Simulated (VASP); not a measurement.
# Lattice of Bi2Pd (Urvantsevite), functional by functional

Which functional gives which lattice for Bi2Pd (Urvantsevite)? The starting structure is a measured crystal structure from the Crystallography Open Database. The first relaxation on each setting starts from this cell expanded by 3 % in volume.

Main program and level: VASP 6.6.1; Kohn-Sham DFT with plane waves and PAW; PBEsol, LDA, PBE, PBEsol + D3(BJ), r2SCAN, r2SCAN + rVV10, rev-vdW-DF2 and RPBE.

### Step 1. The starting structure

Symmetry: I4/mmm, No. 139, tetragonal system. The conventional cell has a = 3.362 Å, b = 3.362 Å, c = 12.983 Å, α = 90.00°, β = 90.00°, γ = 90.00°. Bi has 4 Pd at 2.97 Å nearest. Pd has 8 Bi at 2.97 Å nearest. Farther neighbours are not listed.

Structure file:

```
Bi Pd
1.0
     0.00000   -3.36200    0.00000
    -3.36200    0.00000    0.00000
     1.68100   -1.68100   -6.49150
Bi Pd
2 1
Direct
  0.63700 0.36300 0.72600
  0.36300 0.63700 0.27400
  0.00000 0.00000 0.00000
```

### Step 2. Relaxation with PBEsol

PBEsol restores the gradient expansion of exchange and is tuned for the cells of solids. This run starts from the cell of an earlier relaxation, which isn't shown; the restart sets up the plane waves anew.

File INCAR:

```
SYSTEM = Bi2Pd
PREC = Accurate
ENCUT = 450
EDIFF = 1E-06
NELM = 100
ISMEAR = 1
SIGMA = 0.15
LREAL = .FALSE.
ALGO = Normal
GGA = PS
NBANDS = 26
LASPH = .TRUE.
LORBIT = 11
LWAVE = .FALSE.
LCHARG = .FALSE.
KPAR = 8
IBRION = 2
NSW = 50
ISIF = 3
EDIFFG = -0.006
```

File POSCAR:

```
Bi2Pd
1.0
    0.0000000000     -3.3628144177      0.0000000000
   -3.3628144177      0.0000000000      0.0000000000
    1.6814072088     -1.6814072088     -6.3943638195
Bi Pd
2 1
Direct
    0.6369341020      0.3630658980      0.7261317960
    0.3630658980      0.6369341020      0.2738682040
    0.0000000000      0.0000000000      0.0000000000
```

File KPOINTS:

```
Automatic mesh
0
Gamma
12 12 12
0 0 0
```

Potentials, in the order of the species: Bi_d and Pd (PBE family, release 64).

The run is started by

```console
mpirun -np 8 vasp_std
```

The program printed:

```text
[banner, memory and clock lines left out]
running    8 mpi-ranks, on    1 nodes
 distrk:  each k-point on    1 cores,    8 groups
 distr:  one band on    1 cores,    1 groups

 POSCAR found type information on POSCAR BiPd
 POSCAR found :  2 types and       3 ions
|                                                                             |
|           W    W    AA    RRRRR   N    N  II  N    N   GGGG   !!!           |
|           W    W   A  A   R    R  NN   N  II  NN   N  G    G  !!!           |
|           W    W  A    A  R    R  N N  N  II  N N  N  G       !!!           |
|           W WW W  AAAAAA  RRRRR   N  N N  II  N  N N  G  GGG   !            |
|           WW  WW  A    A  R   R   N   NN  II  N   NN  G    G                |
|           W    W  A    A  R    R  N    N  II  N    N   GGGG   !!!           |
|                                                                             |
|     For optimal performance we recommend to set                             |
|       NCORE = 2 up to number-of-cores-per-socket                            |
|     NCORE specifies how many cores store one orbital (NPAR=cpu/NCORE).      |
|     This setting can greatly improve the performance of VASP for DFT.       |
|     The default, NCORE=1 might be grossly inefficient on modern             |
|     multi-core architectures or massively parallel machines. Do your        |
|     Unfortunately you need to use the default for GW and RPA                |
|     calculations (for HF NCORE is supported but not extensively tested      |
|     yet).                                                                   |
|                                                                             |

|                                                                             |
|               ----> ADVICE to this user running VASP <----                  |
|                                                                             |
|     You enforced a specific xc type in the INCAR file but a different       |
|     [... a line on the potential file left out ...]
|     I HOPE YOU KNOW WHAT YOU ARE DOING!                                     |
|                                                                             |

 LDA part: xc-table for (Slater+PW92), standard interpolation
 POSCAR, INCAR and KPOINTS ok, starting setup
 FFT: planning ... GRIDC
 FFT: planning ... GRID_SOFT
 FFT: planning ... GRID
 WAVECAR not read
 entering main loop
       N       E                     dE             d eps       ncg     rms          rms(c)
DAV:   1     0.395324281904E+03    0.39532E+03   -0.19147E+04  8498   0.173E+03
DAV:   2     0.190098949863E+02   -0.37631E+03   -0.36887E+03  8622   0.461E+02
DAV:   3    -0.143393632439E+02   -0.33349E+02   -0.32916E+02 10248   0.153E+02
DAV:   4    -0.154492675653E+02   -0.11099E+01   -0.11075E+01 10234   0.292E+01
DAV:   5    -0.154949647140E+02   -0.45697E-01   -0.45692E-01 11698   0.536E+00    0.461E+00
DAV:   6    -0.153170883769E+02    0.17788E+00   -0.32515E-01  9366   0.458E+00    0.233E+00
DAV:   7    -0.152809435301E+02    0.36145E-01   -0.15971E-01  9980   0.303E+00    0.941E-01
DAV:   8    -0.152728974569E+02    0.80461E-02   -0.57296E-02  8998   0.156E+00    0.371E-01
DAV:   9    -0.152720663411E+02    0.83112E-03   -0.58762E-03 11144   0.654E-01    0.696E-02
DAV:  10    -0.152720056928E+02    0.60648E-04   -0.56675E-04  9182   0.178E-01    0.281E-02
DAV:  11    -0.152720053949E+02    0.29791E-06   -0.69783E-05 11330   0.635E-02    0.515E-03
DAV:  12    -0.152720047663E+02    0.62859E-06   -0.44822E-06  8278   0.189E-02
   1 F= -.15272005E+02 E0= -.15272033E+02  d E =-.152720E+02
 curvature:   0.00 expect dE= 0.000E+00 dE for cont linesearch  0.000E+00
 trial: gam= 0.00000 g(F)=  0.396E-05 g(S)=  0.725E-05 ort = 0.000E+00 (trialstep = 0.100E+01)
 search vector abs. value=  0.112E-04
 bond charge predicted
       N       E                     dE             d eps       ncg     rms          rms(c)
DAV:   1    -0.152721785234E+02   -0.17313E-03   -0.55916E-03  9330   0.875E-01    0.815E-02
DAV:   2    -0.152720455205E+02    0.13300E-03   -0.83181E-04  9086   0.291E-01    0.395E-02
DAV:   3    -0.152720092166E+02    0.36304E-04   -0.15121E-04 10098   0.121E-01    0.161E-02
DAV:   4    -0.152720015806E+02    0.76360E-05   -0.38080E-05 11590   0.704E-02    0.308E-03
DAV:   5    -0.152720009617E+02    0.61889E-06   -0.14085E-06  5044   0.122E-02
   2 F= -.15272001E+02 E0= -.15272029E+02  d E =0.380456E-05
 trial-energy change:    0.000004  1 .order   -0.000002   -0.000011    0.000007
 step:   0.6325(harm=  0.6325)  dis= 0.00020  next Energy=   -15.272008 (dE=-0.355E-05)
 reached required accuracy - stopping structural energy minimisation
```

Elapsed: 19 s, on 8 MPI ranks of Intel Xeon 6975P-C (Granite Rapids), shared host; peak memory 2.7 GiB.

Lines that name or quote the potential files are left out of all logs, and their timing lines are given in words.

From OUTCAR (step 2):

```text
ion  position               nearest neighbor table
   1  0.637  0.363  0.726-   3 2.95   3 2.95   3 2.95   3 2.95   2 3.50   2 3.74   2 3.74   2 3.74
                             2 3.74
   2  0.363  0.637  0.274-   3 2.95   3 2.95   3 2.95   3 2.95   1 3.50   1 3.74   1 3.74   1 3.74
                             1 3.74
   3  0.000  0.000  0.000-   1 2.95   2 2.95   1 2.95   2 2.95   1 2.95   2 2.95   2 2.95   1 2.95

  LATTYP: Found a body centered tetragonal cell.
 ALAT       =     3.3628144177
 C/A-ratio  =     3.8029834688

 Subroutine GETGRP returns: Found 16 space group operations
 (whereof 16 operations were pure point group operations)

The static configuration has the point symmetry D_4h.

 Found    163 irreducible k-points:

   k-points           NKPTS =    163   k-points in BZ     NKDIM =    163   number of bands    NBANDS=     26

   dimension x,y,z NGX =    24 NGY =   24 NGZ =   48
   dimension x,y,z NGXF=    48 NGYF=   48 NGZF=   96

   ENCUT  =  450.0 eV  33.07 Ry    5.75 a.u.   5.82  5.82 11.80*2*pi/ulx,y,z

   NELECT =      40.0000    total number of electrons

 k-points in reciprocal lattice and weights: Automatic mesh
   0.00000000  0.00000000  0.00000000       0.001
   0.08333333  0.00000000 -0.00000000       0.005
   0.16666667  0.00000000 -0.00000000       0.005
   0.25000000  0.00000000 -0.00000000       0.005
   0.33333333  0.00000000 -0.00000000       0.005
   0.41666667  0.00000000 -0.00000000       0.005
   0.50000000  0.00000000 -0.00000000       0.002
   0.08333333  0.08333333  0.00000000       0.002
   0.16666667  0.08333333  0.00000000       0.009
[...]
-0.08333333  0.08333333  0.41666667       0.002
   0.00000000  0.00000000  0.50000000       0.001

 average (electrostatic) potential at core
       1-101.7615       2-101.7615       3 -71.5573

 E-fermi :   9.1916

 k-point     1 :       0.0000    0.0000    0.0000
  band No.  band energies     occupation
    ...
     14       5.2208      2.00000
     15       5.9483      2.00000
     16       5.9483      2.00000
     17       6.3818      2.00000
     18       6.5556      2.00000
     19      11.0608     -0.00000
     20      11.5951     -0.00000
     21      11.5951     -0.00000
     22      12.3014      0.00000
     23      12.3014      0.00000
    ...

 k-point     2 :       0.0833    0.0000   -0.0000
  band No.  band energies     occupation
    ...
     14       5.2398      2.00000
     15       5.9030      2.00000
     16       5.9747      2.00000
     17       6.3846      2.00000
     18       6.4946      2.00000
     19      10.2760     -0.00000
     20      10.7124     -0.00000
     21      11.7009     -0.00000
     22      12.0221     -0.00000
     23      12.4066      0.00000
    ...

 k-point     3 :       0.1667    0.0000   -0.0000
  band No.  band energies     occupation
    ...
     15       5.7720      2.00000
     16       6.0458      2.00000
     17       6.3386      2.00000
     18       6.3853      2.00000
     19       8.6048      2.00000
     20       9.3279     -0.02587
     21      11.9772     -0.00000
     22      11.9841     -0.00000
     23      12.7185      0.00000
     24      15.4554      0.00000
    ...

  Total       -0.0099589     -0.0099589     -0.0081909      0.0000000      0.0000000     -0.0000000
  in kB       -0.2205276     -0.2205276     -0.1813780      0.0000000      0.0000000     -0.0000000
  external PRESSURE =      -0.2074777 kB  Pullay stress =       0.0000000 kB

  energy-cutoff  :      450.00
  volume of cell :       72.35
      direct lattice vectors                 reciprocal lattice vectors
     0.000000000 -3.363458239  0.000000000    -0.000000000 -0.297313042  0.078177586
    -3.363458239  0.000000000 -0.000000000    -0.297313042 -0.000000000 -0.078177586
     1.681729120 -1.681729120 -6.395695085     0.000000000 -0.000000000 -0.156355171

 POSITION                                       TOTAL-FORCE (eV/Angst)
 -----------------------------------------------------------------------------------
     -0.00000     -3.36346     -4.64381        -0.000000      0.000000     -0.001610
     -1.68173     -1.68173     -1.75189         0.000000     -0.000000      0.001610
     -0.00000     -3.36346      0.00000         0.000000      0.000000      0.000000
 -----------------------------------------------------------------------------------
    total drift:                               -0.000000      0.000000      0.000000

  FREE ENERGIE OF THE ION-ELECTRON SYSTEM (eV)
  ---------------------------------------------------
  free  energy   TOTEN  =       -15.2720009617 eV

  energy  without entropy=      -15.2720847568  energy(sigma->0) =      -15.27202889

 reached required accuracy - stopping structural energy minimisation

 total charge
# of ion       s       p       d       tot
------------------------------------------
    1        1.543   1.294   9.938  12.774
    2        1.543   1.294   9.938  12.774
    3        0.404   0.394   8.613   9.411
--------------------------------------------------
tot          3.489   2.982  28.489  34.960

[... 3 further parts left out ...]
```

CONTCAR:

```
Bi2Pd
   1.00000000000000
     0.0000000000000000   -3.3634582392432892    0.0000000000000055
    -3.3634582392432892    0.0000000000000000   -0.0000000000000055
     1.6817291195716246   -1.6817291195716246   -6.3956950845203302
  Bi              Pd
     2     1
Direct
     0.6369582568258547    0.3630417431741453    0.7260834863482835
     0.3630417431741453    0.6369582568258547    0.2739165136517165
     1.0000000000000000    0.0000000000000000    0.0000000000000000
```

The PAW data sets were made with PBE, which is usual practice but a small mismatch for other functionals. The run keeps the 16 symmetry operations of its start, so it cannot find a distortion of lower symmetry.

With PBEsol the relaxed cell holds 24.118 Å³ an atom, -1.39 % against the measured cell, with a = 3.363 Å and c = 12.791 Å.

### Step 3. Relaxation with LDA

LDA, the lowest rung, knows the local density alone. This run starts from the cell of an earlier relaxation, which isn't shown; the restart sets up the plane waves anew.

Changes to INCAR since step 2:

```diff
@@ -9,3 +9,3 @@
 ALGO = Normal
-GGA = PS
+GGA = CA
 NBANDS = 26
```

File POSCAR:

```
Bi2Pd
1.0
    0.0000000000     -3.3360303384      0.0000000000
   -3.3360303384      0.0000000000      0.0000000000
    1.6680151691     -1.6680151691     -6.3429516211
Bi Pd
2 1
Direct
    0.6370659222      0.3629340778      0.7258681555
    0.3629340778      0.6370659222      0.2741318445
    0.0000000000      0.0000000000      0.0000000000
```

KPOINTS is that of step 2.

Potentials, in the order of the species: Bi_d and Pd (LDA family, release 64).

The run is started by

```console
mpirun -np 8 vasp_std
```

The program printed:

```text
[banner, memory and clock lines left out]
running    8 mpi-ranks, on    1 nodes
[...]
[... a notice as in an earlier step ...]

 LDA part: xc-table for (Slater(with rela. corr.)+CA(PZ))
 , standard interpolation
 POSCAR, INCAR and KPOINTS ok, starting setup
[...]
entering main loop
       N       E                     dE             d eps       ncg     rms          rms(c)
DAV:   1     0.397597904134E+03    0.39760E+03   -0.19176E+04  8502   0.174E+03
DAV:   2     0.183817678208E+02   -0.37922E+03   -0.37184E+03  8606   0.465E+02
DAV:   3    -0.153482015078E+02   -0.33730E+02   -0.33295E+02 10330   0.154E+02
DAV:   4    -0.164529569802E+02   -0.11048E+01   -0.11020E+01 10200   0.292E+01
[...]
DAV:  10    -0.162881377295E+02    0.39085E-04   -0.32491E-04  9160   0.121E-01    0.226E-02
DAV:  11    -0.162881379890E+02   -0.25948E-06   -0.50646E-05 10236   0.725E-02    0.689E-03
DAV:  12    -0.162881380796E+02   -0.90660E-07   -0.38276E-06  8220   0.148E-02
   1 F= -.16288138E+02 E0= -.16288230E+02  d E =-.162881E+02
[...]
reached required accuracy - stopping structural energy minimisation
```

Wall time 14 s (8 MPI ranks); peak memory 2.5 GiB.

OUTCAR, selected parts (step 3):

```text
  Total        0.0176181      0.0176181      0.0036311      0.0000000     -0.0000000      0.0000000
  in kB        0.3998700      0.3998700      0.0824125      0.0000000     -0.0000000      0.0000000
  external PRESSURE =       0.2940508 kB  Pullay stress =       0.0000000 kB

 POSITION                                       TOTAL-FORCE (eV/Angst)
 -----------------------------------------------------------------------------------
     -0.00000     -3.33603     -4.60415        -0.000000      0.000000     -0.005172
     -1.66802     -1.66802     -1.73881         0.000000     -0.000000      0.005172
      0.00000      0.00000      0.00000         0.000000      0.000000      0.000000
 -----------------------------------------------------------------------------------
    total drift:                                0.000000     -0.000000     -0.000000

  FREE ENERGIE OF THE ION-ELECTRON SYSTEM (eV)
  ---------------------------------------------------
  free  energy   TOTEN  =       -16.2881380796 eV

  energy  without entropy=      -16.2884141909  energy(sigma->0) =      -16.28823012

[... 2 parts as in an earlier step ...]

[... 2 further parts left out ...]
[key lines of the parts left out:]
E-fermi :   9.4945
```

With LDA the relaxed cell holds 23.530 Å³ an atom, -3.79 % against the measured cell, with a = 3.336 Å and c = 12.686 Å. That is -2.44 % from PBEsol.

### Step 4. Relaxation with PBE

PBE, the usual starting point, adds the gradient of the density.

Changes to INCAR since step 3:

```diff
@@ -9,3 +9,3 @@
 ALGO = Normal
-GGA = CA
+GGA = PE
 NBANDS = 26
```

File POSCAR:

```
Bi2Pd
1.0
    0.0000000000     -3.3952892937      0.0000000000
   -3.3952892937      0.0000000000      0.0000000000
    1.6976446468     -1.6976446468     -6.5557764574
Bi Pd
2 1
Direct
    0.6370000000      0.3630000000      0.7260000000
    0.3630000000      0.6370000000      0.2740000000
    0.0000000000      0.0000000000      0.0000000000
```

KPOINTS is that of step 3.

PAW data sets: Bi_d and Pd (PBE family, release 64).

The run is started by

```console
mpirun -np 8 vasp_std
```

The program printed:

```text
[banner, memory and clock lines left out]
running    8 mpi-ranks, on    1 nodes
[...]
[... a notice as in an earlier step ...]

 LDA part: xc-table for (Slater+PW92), standard interpolation
 POSCAR, INCAR and KPOINTS ok, starting setup
[...]
entering main loop
       N       E                     dE             d eps       ncg     rms          rms(c)
DAV:   1     0.391968341508E+03    0.39197E+03   -0.19191E+04  8502   0.170E+03
DAV:   2     0.201081725313E+02   -0.37186E+03   -0.36477E+03  8686   0.455E+02
DAV:   3    -0.126948509218E+02   -0.32803E+02   -0.32364E+02 10360   0.151E+02
DAV:   4    -0.137525461775E+02   -0.10577E+01   -0.10556E+01 10096   0.288E+01
[...]
DAV:  10    -0.136178175352E+02    0.27432E-05   -0.39932E-04  9042   0.135E-01    0.341E-02
DAV:  11    -0.136178186968E+02   -0.11616E-05   -0.75403E-05 11862   0.628E-02    0.614E-03
DAV:  12    -0.136178180340E+02    0.66277E-06   -0.54572E-06  7752   0.199E-02
   1 F= -.13617818E+02 E0= -.13617885E+02  d E =-.136178E+02
[... from here on, the cycles between the ionic steps are left out ...]
   2 F= -.13619087E+02 E0= -.13619117E+02  d E =-.126917E-02
   3 F= -.13619337E+02 E0= -.13619378E+02  d E =-.151929E-02
   5 F= -.13621037E+02 E0= -.13620973E+02  d E =-.170009E-02
   7 F= -.13621037E+02 E0= -.13620977E+02  d E =-.169996E-02
   9 F= -.13621069E+02 E0= -.13621005E+02  d E =-.298311E-04
  11 F= -.13621067E+02 E0= -.13621001E+02  d E =-.277878E-04
  13 F= -.13621071E+02 E0= -.13621006E+02  d E =-.319228E-04
  15 F= -.13621071E+02 E0= -.13621007E+02  d E =-.323522E-04
  17 F= -.13621087E+02 E0= -.13621022E+02  d E =-.153750E-04
  19 F= -.13621086E+02 E0= -.13621021E+02  d E =-.144400E-04
  21 F= -.13621086E+02 E0= -.13621021E+02  d E =-.144971E-04
  23 F= -.13621104E+02 E0= -.13621040E+02  d E =-.186195E-04
  24 F= -.13621112E+02 E0= -.13621048E+02  d E =-.260532E-04
  25 F= -.13621117E+02 E0= -.13621053E+02  d E =-.483802E-05
[...]
trial-energy change:   -0.000005  1 .order   -0.000007   -0.000007   -0.000006
 step:   1.3690(harm=  2.5065)  dis= 0.00051  next Energy=   -13.621137 (dE=-0.256E-04)
 reached required accuracy - stopping structural energy minimisation
```

The job ended after 2.9 min (8 MPI ranks; peak memory 3 GiB; 21 min of CPU time).

Parts of OUTCAR (step 4):

```text
  Total        0.0178367      0.0178367      0.0151029      0.0000000     -0.0000000      0.0000000
  in kB        0.3737139      0.3737139      0.3164360      0.0000000     -0.0000000      0.0000000
  external PRESSURE =       0.3546213 kB  Pullay stress =       0.0000000 kB

 POSITION                                       TOTAL-FORCE (eV/Angst)
 -----------------------------------------------------------------------------------
     -0.00000     -3.41907     -4.76701        -0.000000      0.000000     -0.002671
     -1.70954     -1.70954     -1.77437         0.000000     -0.000000      0.002671
     -0.00000     -0.00000     -0.00000         0.000000     -0.000000      0.000000
 -----------------------------------------------------------------------------------
    total drift:                               -0.000000      0.000000      0.000000

  FREE ENERGIE OF THE ION-ELECTRON SYSTEM (eV)
  ---------------------------------------------------
  free  energy   TOTEN  =       -13.6211166890 eV

  energy  without entropy=      -13.6209270664  energy(sigma->0) =      -13.62105348

[... 2 parts as in an earlier step ...]

[... 2 further parts left out ...]
[key lines of the parts left out:]
E-fermi :   8.5951
```

Logs of long relaxations may skip ionic steps without a mark.

With PBE the relaxed cell holds 25.490 Å³ an atom, +4.22 % against the measured cell, with a = 3.419 Å and c = 13.083 Å. That is +5.69 % from PBEsol.

(Part 1 of 3 ends here.)

[Lines on the potential files, build, host, timing and source positions are cut from VASP's logs without a mark.]

[Logs are printed without paths, hosts, clocks, repeated set-up lines and the standing remarks that a program may print on its own settings, such as how far it seeks lower states.]

[Hosts, paths, dates, database ids (printed as entryN), source tags and the programs' standing remarks are cut or masked in the printed files.]
